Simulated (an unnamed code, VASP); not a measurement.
# WO2: VASP beside the unnamed code, part 2 of 2

Aim: how closely do two programs agree when they are given the same cell, functional and k mesh? Of the first pair: The structure shown is the start of the unnamed-code relaxation below; VASP solves that cell, so the two are compared at the walk's first step.

VASP 6.6.1 and the unnamed code.

So far: Set-up; the unnamed code: relaxation, PBE; VASP: single point, PBE, start cell, pair 1.

## Step 4: Comparison

Known differences besides the potentials themselves: the unnamed code cuts the interaction across the vacuum, VASP repeats the sheet with a dipole correction (LDIPOL); the data sets hold 26 valence electrons in the unnamed code (on its default PAW (the set named soft_2) files) and 18 in VASP; the cutoff is 420 eV in the unnamed code and 520 eV in VASP. Total energies have different zeros and are not compared.

Forces (eV/Å; atoms numbered as in POSCAR):

| atom | unnamed code x, y, z | VASP x, y, z |
| --- | --- | --- |
| W1 | 0.000, 0.000, 0.000 | 0.000, 0.000, 0.000 |
| O2 | 0.000, 0.000, 1.841 | 0.000, 0.000, 2.333 |
| O3 | 0.000, 0.000, -1.841 | 0.000, 0.000, -2.333 |

The forces differ by 232 meV/Å r.m.s., which is 21.1 % of the r.m.s. force of 1.100 eV/Å (both taken over all components). Where the cell holds vacuum, a pressure given here is an average over it and none of the material.

## Step 5: What the set-up changes

Further runs change the set-up of one program: the unnamed code's method, potentials or start, or VASP's data sets, cutoff or form of LDA. The table gives that difference for each run.

| run | r.m.s. force difference (meV/Å) |
| --- | --- |
| as above | 232 |
| VASP with the data sets W_sv and O | 181 |

## Step 6: unnamed code: relaxation, PBE

This run makes the geometry at which the two programs are then compared.

The structure compared here is the end of the unnamed-code relaxation.

This is the run of step 2 again, met here at its other cell.

## Step 7: VASP: single point, PBE, relaxed cell, pair 2

The same cell, functional, mesh and smearing now go to VASP, with its own data sets.

INCAR reads:

```
SYSTEM = WO2
PREC = Accurate
ENCUT = 520
EDIFF = 1E-06
NELM = 120
ISMEAR = -1
SIGMA = 0.05
LREAL = .FALSE.
ALGO = Normal
GGA = PE
NBANDS = 15
LASPH = .TRUE.
LORBIT = 11
LWAVE = .FALSE.
LCHARG = .FALSE.
ISIF = 2
LDIPOL = .TRUE.
IDIPOL = 3
DIPOL = 0.5 0.5 0.331
LVHAR = .TRUE.
GGA_COMPAT = .FALSE.
EFERMI = MIDGAP
NELMDL = -8
KPAR = 2
```

POSCAR reads:

```
WO2
1.0
    2.8341185490      0.0000000032      0.0000000000
   -1.4170592772      2.4544186592      0.0000000000
    0.0000000000      0.0000000000     28.8607049008
W O
1 2
Direct
    0.6666666667      0.3333333333      0.3312275928
    0.0000000000      0.0000000000      0.3740466088
    0.0000000000      0.0000000000      0.2884085768
```

KPOINTS reads:

```
Automatic mesh
0
Gamma
12 12 1
0 0 0
```

PAW data sets: W and O (PBE family, release 64).

Run with:

```console
> mpirun -np 2 vasp_std
```

Numbers of over 12 decimals in the logs are rounded to 6 here.

The log of the run:

```text
[... set-up lines as in an earlier step ...]
 entering main loop
       N       E                     dE             d eps       ncg     rms          rms(c)
DAV:   1     0.162248807781E+03    0.16225E+03   -0.67558E+03   594   0.888E+02
DAV:   2    -0.115804580539E+02   -0.17383E+03   -0.15777E+03   958   0.208E+02
DAV:   3    -0.329699571196E+02   -0.21389E+02   -0.21163E+02   815   0.941E+01
DAV:   4    -0.333134463196E+02   -0.34349E+00   -0.34211E+00   711   0.139E+01
[...]
DAV:  20    -0.286836067726E+02   -0.70797E-05   -0.14404E-07   593   0.221E-03    0.371E-03
DAV:  21    -0.286836082265E+02   -0.14538E-05   -0.51820E-08   635   0.164E-03    0.160E-03
DAV:  22    -0.286836085229E+02   -0.29646E-06   -0.12962E-08   579   0.762E-04
   1 F= -.28683609E+02 E0= -.28683608E+02  d E =-.521477E-07
```

OUTCAR, selected parts (step 7):

```text
  Total        0.0646389      0.0646389      0.3004642      0.0000000     -0.0000000      0.0000000
  in kB        0.5158588      0.5158588      2.3978925      0.0000000     -0.0000000      0.0000000
  external PRESSURE =       1.1432033 kB  Pullay stress =       0.0000000 kB

 POSITION                                       TOTAL-FORCE (eV/Angst)
 -----------------------------------------------------------------------------------
      1.41706      0.81814      9.55946         0.000000      0.000000      0.000000
      0.00000      0.00000     10.79525        -0.000000     -0.000000      0.145324
      0.00000      0.00000      8.32367         0.000000      0.000000     -0.145324
 -----------------------------------------------------------------------------------
    total drift:                                0.000000     -0.000000      0.000006

  FREE ENERGIE OF THE ION-ELECTRON SYSTEM (eV)
  ---------------------------------------------------
  free  energy   TOTEN  =       -28.6836085229 eV

  energy  without entropy=      -28.6836084708  energy(sigma->0) =      -28.68360850

[... 1 part as in an earlier step ...]

[... 2 further parts left out ...]
[key lines of the parts left out:]
E-fermi :  -3.8028
```

## Step 8: Differences

What differs besides the data sets and the points named for the pairs above, as far as they apply: the data sets hold 26 valence electrons in the unnamed code (on its default PAW (the set named soft_2) files) and 18 in VASP. Total energies have different zeros and are not compared.

The two programs side by side:

| quantity | unnamed code | VASP | difference |
| --- | --- | --- | --- |
| gap on the k mesh (eV) | 1.370 | 1.322 | +0.048 |

Forces (eV/Å; atoms numbered as in POSCAR):

| atom | unnamed code x, y, z | VASP x, y, z |
| --- | --- | --- |
| W1 | 0.000, 0.000, 0.000 | 0.000, 0.000, 0.000 |
| O2 | 0.000, 0.000, 0.003 | 0.000, 0.000, 0.145 |
| O3 | 0.000, 0.000, -0.003 | 0.000, 0.000, -0.145 |

The forces differ by 67 meV/Å r.m.s., where the r.m.s. force is 0.002 eV/Å in the unnamed code and 0.069 eV/Å in VASP: the atoms lie near their places of rest in the unnamed code, so a percentage would say little (all taken over all components). A gap on the mesh is an upper bound, since the band edges may lie between its points; neither run holds spin-orbit coupling, which can move the band edges of a compound of W. Where the cell holds vacuum, a pressure given here is an average over it and none of the material.

## Step 9: Outcome

```json
{
  "r.m.s. force difference (single point, PBE, start cell, pair 1)": "21 % of the r.m.s. force",
  "r.m.s. force difference (single point, PBE, relaxed cell, pair 2)": "67 meV/Å",
  "difference in gap on the k mesh (single point, PBE, relaxed cell, pair 2)": "0.048 eV"
}
```

What this shows: The r.m.s. force difference is 21 % of the r.m.s. force (single point, PBE, start cell, pair 1), beyond the 3 % picked in this series as the mark of a large difference. The data sets hold unlike numbers of valence electrons (26 in the unnamed code and 18 in VASP), so part of the differences may come from the potentials. For single point, PBE, start cell, pair 1, no further run moves any of the tabulated differences by more than a quarter of its size. What causes the difference of the single point, PBE, relaxed cell, pair 2 pair stays open here. How closely two codes agree says nothing of how well the functional describes the real material.

[Lines on the potential files, build, host, timing and source positions are cut from VASP's logs without a mark.]

[Logs are printed without paths, hosts, clocks, repeated set-up lines and the standing remarks that a program may print on its own settings, such as how far it seeks lower states.]

[Hosts, paths, dates, database ids (printed as entryN), source tags and the programs' standing remarks are cut or masked in the printed files.]

[VASP runs that did not converge can be left out without a line of their own.]
